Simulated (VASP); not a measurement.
# CsCl: cell size and functional, part 2 of 2

Which functional gives which lattice for CsCl? The starting structure is a measured crystal structure from the Crystallography Open Database. The first relaxation on each setting starts from this cell expanded by 3 % in volume.

VASP 6.6.1.

Results so far: PBEsol 33.76 Å³ an atom; LDA 31.38 Å³ an atom; PBE 37.16 Å³ an atom; PBEsol + D3(BJ) 31.79 Å³ an atom.

## Step 6: Relaxation with r2SCAN

Level of this step: r2SCAN; plane waves and PAW (Cs_sv, Cl) (VASP).

r2SCAN adds the kinetic-energy density, costs more than a GGA and is run with LASPH. This run starts from the cell of an earlier relaxation, which isn't shown; the restart sets up the plane waves anew.

INCAR reads:

```
SYSTEM = CsCl
PREC = Accurate
ENCUT = 450
EDIFF = 1E-06
NELM = 100
ISMEAR = 0
SIGMA = 0.03
LREAL = .FALSE.
ALGO = Normal
METAGGA = R2SCAN
LASPH = .TRUE.
NBANDS = 14
LORBIT = 11
LWAVE = .FALSE.
LCHARG = .FALSE.
KPAR = 4
IBRION = 2
NSW = 50
ISIF = 3
EDIFFG = -0.006
```

POSCAR reads:

```
CsCl
1.0
    4.1398418245      0.0000000000      0.0000000000
    0.0000000000      4.1398418245      0.0000000000
    0.0000000000      0.0000000000      4.1398418245
Cs Cl
1 1
Direct
    0.0000000000      0.0000000000      0.0000000000
    0.5000000000      0.5000000000      0.5000000000
```

KPOINTS reads:

```
Automatic mesh
0
Gamma
6 6 6
0 0 0
```

Potentials, in the order of the species: Cs_sv and Cl (PBE family, release 64).

Command:

```sh
$ mpirun -np 4 vasp_std
```

Output:

```text
[banner, memory and clock lines left out]
running    4 mpi-ranks, on    1 nodes
[...]
[... a notice as in an earlier step ...]

 LDA part: xc-table for (None), standard interpolation
 POSCAR, INCAR and KPOINTS ok, starting setup
[...]
entering main loop
       N       E                     dE             d eps       ncg     rms          rms(c)
DAV:   1     0.534224718464E+02    0.53422E+02   -0.64391E+03   560   0.898E+02
DAV:   2    -0.328579696113E+02   -0.86280E+02   -0.79395E+02   824   0.164E+02
DAV:   3    -0.395221489856E+02   -0.66642E+01   -0.66306E+01   752   0.490E+01
DAV:   4    -0.395834149624E+02   -0.61266E-01   -0.61258E-01   644   0.581E+00
[...]
DAV:  11    -0.355228893261E+02    0.97653E-04   -0.72808E-04   674   0.181E-01    0.189E-02
DAV:  12    -0.355228895309E+02   -0.20480E-06   -0.35371E-05   602   0.434E-02    0.830E-03
DAV:  13    -0.355228891497E+02    0.38126E-06   -0.23941E-06   684   0.133E-02
   1 F= -.35522889E+02 E0= -.35522889E+02  d E =-.355229E+02
[...]
reached required accuracy - stopping structural energy minimisation
```

Wall time 20 s (4 MPI ranks of AMD EPYC 7R43, shared host); peak memory 0.55 GiB.

From OUTCAR (step 6):

```text
  Total       -0.0035968     -0.0035968     -0.0035968      0.0000000      0.0000000      0.0000000
  in kB       -0.0812219     -0.0812219     -0.0812219      0.0000000      0.0000000      0.0000000
  external PRESSURE =      -0.0812219 kB  Pullay stress =       0.0000000 kB

 POSITION                                       TOTAL-FORCE (eV/Angst)
 -----------------------------------------------------------------------------------
      0.00000      0.00000      0.00000         0.000000      0.000000      0.000000
      2.06992      2.06992      2.06992         0.000000      0.000000      0.000000
 -----------------------------------------------------------------------------------
    total drift:                                0.000000      0.000000     -0.000000

  FREE ENERGIE OF THE ION-ELECTRON SYSTEM (eV)
  ---------------------------------------------------
  free  energy   TOTEN  =       -35.5228891497 eV

  energy  without entropy=      -35.5228891497  energy(sigma->0) =      -35.52288915

[... 2 parts as in an earlier step ...]

[... 2 further parts left out ...]
[key lines of the parts left out:]
E-fermi :  -0.6022
```

With r2SCAN the relaxed cell holds 35.475 Å³ an atom, +1.23 % against the measured cell, with a = 4.140 Å. That is +5.08 % from PBEsol.

## Step 7: Relaxation with r2SCAN + rVV10

rVV10 adds a nonlocal correlation energy for dispersion. This run starts from the cell of an earlier relaxation, which isn't shown; the restart sets up the plane waves anew.

INCAR, as its differences from that of step 6:

```diff
@@ -10,2 +10,6 @@
 METAGGA = R2SCAN
+LUSE_VDW = .TRUE.
+IVDW_NL = 2
+BPARAM = 11.95
+CPARAM = 0.0093
 LASPH = .TRUE.
```

POSCAR reads:

```
CsCl
1.0
    4.0898181127      0.0000000000      0.0000000000
    0.0000000000      4.0898181127      0.0000000000
    0.0000000000      0.0000000000      4.0898181127
Cs Cl
1 1
Direct
    0.0000000000      0.0000000000      0.0000000000
    0.5000000000      0.5000000000      0.5000000000
```

KPOINTS is that of step 6.

Command:

```sh
$ mpirun -np 4 vasp_std
```

Output:

```text
[banner, memory and clock lines left out]
running    4 mpi-ranks, on    1 nodes
[...]
|                                                                             |
|               ----> ADVICE to this user running VASP <----                  |
|                                                                             |
|     You have switched on vdW-DFT.                                           |
|     This routine was written and supplied by Jiri Klimes. We recommend      |
|     that you carefully read and cite the following publications:            |
|       J. Klimes, D.R. Bowler, A. Michelides                                 |
|          J. Phys.: Cond Matt. 22 022201 (2010)                              |
|       J. Klimes, D.R. Bowler, A. Michelides                                 |
|          Phys. Rev. B. 83, 195131 (2011)                                    |
|     and references therein.                                                 |
|                                                                             |

[...]
Total rVV10 correction in eV:      0.5573205    20.7097706
Total rVV10 correction in eV:      0.5573205    20.7097706
Total rVV10 correction in eV:      0.5573205    20.7097706
DAV:   4    -0.349571695167E+02   -0.14973E-05   -0.13030E-06   616   0.813E-03    0.236E-03
Total rVV10 correction in eV:      0.5573094    20.7097706
Total rVV10 correction in eV:      0.5573094    20.7097706
Total rVV10 correction in eV:      0.5573094    20.7097706
Total rVV10 correction in eV:      0.5573094    20.7097706
DAV:   5    -0.349571701846E+02   -0.66788E-06   -0.12387E-07   280   0.250E-03
Total rVV10 correction in eV:      0.5573062    20.7097706
Total rVV10 correction in eV:      0.5573062    20.7097706
Total rVV10 correction in eV:      0.5573062    20.7097706
Total rVV10 correction in eV:      0.5573062    20.7097706
Total rVV10 correction in eV:      0.5573061    20.7097706
Total rVV10 correction in eV:      0.5573061    20.7097706
Total rVV10 correction in eV:      0.5573061    20.7097706
Total rVV10 correction in eV:      0.5573061    20.7097706
   2 F= -.34957170E+02 E0= -.34957170E+02  d E =-.610322E-05
 trial-energy change:   -0.000006  1 .order   -0.000007   -0.000011   -0.000002
 step:   1.2673(harm=  1.2673)  dis= 0.00000  next Energy=   -34.957171 (dE=-0.719E-05)
 reached required accuracy - stopping structural energy minimisation
```

The job ended after 68 s (4 MPI ranks; peak memory 0.88 GiB; 4.2 min of CPU time).

Parts of OUTCAR (step 7):

```text
  Total       -0.0026409     -0.0026409     -0.0026409      0.0000000      0.0000000     -0.0000000
  in kB       -0.0619067     -0.0619067     -0.0619067      0.0000000      0.0000000     -0.0000000
  external PRESSURE =      -0.0619067 kB  Pullay stress =       0.0000000 kB

 POSITION                                       TOTAL-FORCE (eV/Angst)
 -----------------------------------------------------------------------------------
      0.00000      0.00000      0.00000         0.000000      0.000000      0.000000
      2.04429      2.04429      2.04429        -0.000000     -0.000000      0.000000
 -----------------------------------------------------------------------------------
    total drift:                                0.000000      0.000000      0.000000

  FREE ENERGIE OF THE ION-ELECTRON SYSTEM (eV)
  ---------------------------------------------------
  free  energy   TOTEN  =       -34.9571701846 eV

  energy  without entropy=      -34.9571701846  energy(sigma->0) =      -34.95717018

[... 2 parts as in an earlier step ...]

[... 2 further parts left out ...]
[key lines of the parts left out:]
E-fermi :  -0.3398
```

With r2SCAN + rVV10 the relaxed cell holds 34.173 Å³ an atom, -2.48 % against the measured cell, with a = 4.089 Å. That is +1.22 % from PBEsol.

## Step 8: The runs compared

| level | volume (Å³/atom) | against the measured cell (%) | a (Å) | pressure left (GPa) | core minutes |
| --- | --- | --- | --- | --- | --- |
| PBEsol | 33.76 | -3.66 | 4.072 | -0.02 | 0.88 |
| LDA | 31.378 | -10.46 | 3.9739 | -0.01 | 0.893 |
| PBE | 37.155 | 6.03 | 4.2042 | 0.01 | 0.88 |
| PBEsol + D3(BJ) | 31.794 | -9.27 | 3.9914 | 0.01 | 1.05 |
| r2SCAN | 35.475 | 1.23 | 4.1398 | -0.01 | 4.27 |
| r2SCAN + rVV10 | 34.173 | -2.48 | 4.0886 | -0.01 | 13.1 |

Core minutes are wall time times ranks, summed over the relaxations behind a row (those for a bulk modulus apart), on shared hosts.

## Step 9: Outcome

```
volume, PBEsol          : 33.76 Å³/atom
volume, LDA             : 31.38 Å³/atom
volume, PBE             : 37.16 Å³/atom
volume, PBEsol + D3(BJ) : 31.79 Å³/atom
volume, r2SCAN          : 35.47 Å³/atom
volume, r2SCAN + rVV10  : 34.17 Å³/atom
```

In words: Across 6 levels the volume of CsCl spans 18.4 %, from 31.38 Å³ an atom (LDA) to 37.16 Å³ (PBE). Against the measured volume of the starting structure, r2SCAN comes nearest (+1.2 %) and LDA lies farthest (-10.5 %). The measured cell holds zero-point expansion and, unless it was taken cold, thermal expansion, which the runs lack, so small differences decide nothing. Adding D3(BJ) to PBEsol changes the volume by -5.8 %. Adding rVV10 to r2SCAN changes the volume by -3.7 %. LASPH is on in some of these runs and off in others, which adds a little to the differences. All runs keep the symmetry of the start, so they can't find a distortion of lower symmetry. Further runs on this material are not shown.

[Lines on the potential files, build, host, timing and source positions are cut from VASP's logs without a mark.]

[Logs are printed without paths, hosts, clocks, repeated set-up lines and the standing remarks that a program may print on its own settings, such as how far it seeks lower states.]

[Hosts, paths, dates, database ids (printed as entryN), source tags and the programs' standing remarks are cut or masked in the printed files.]
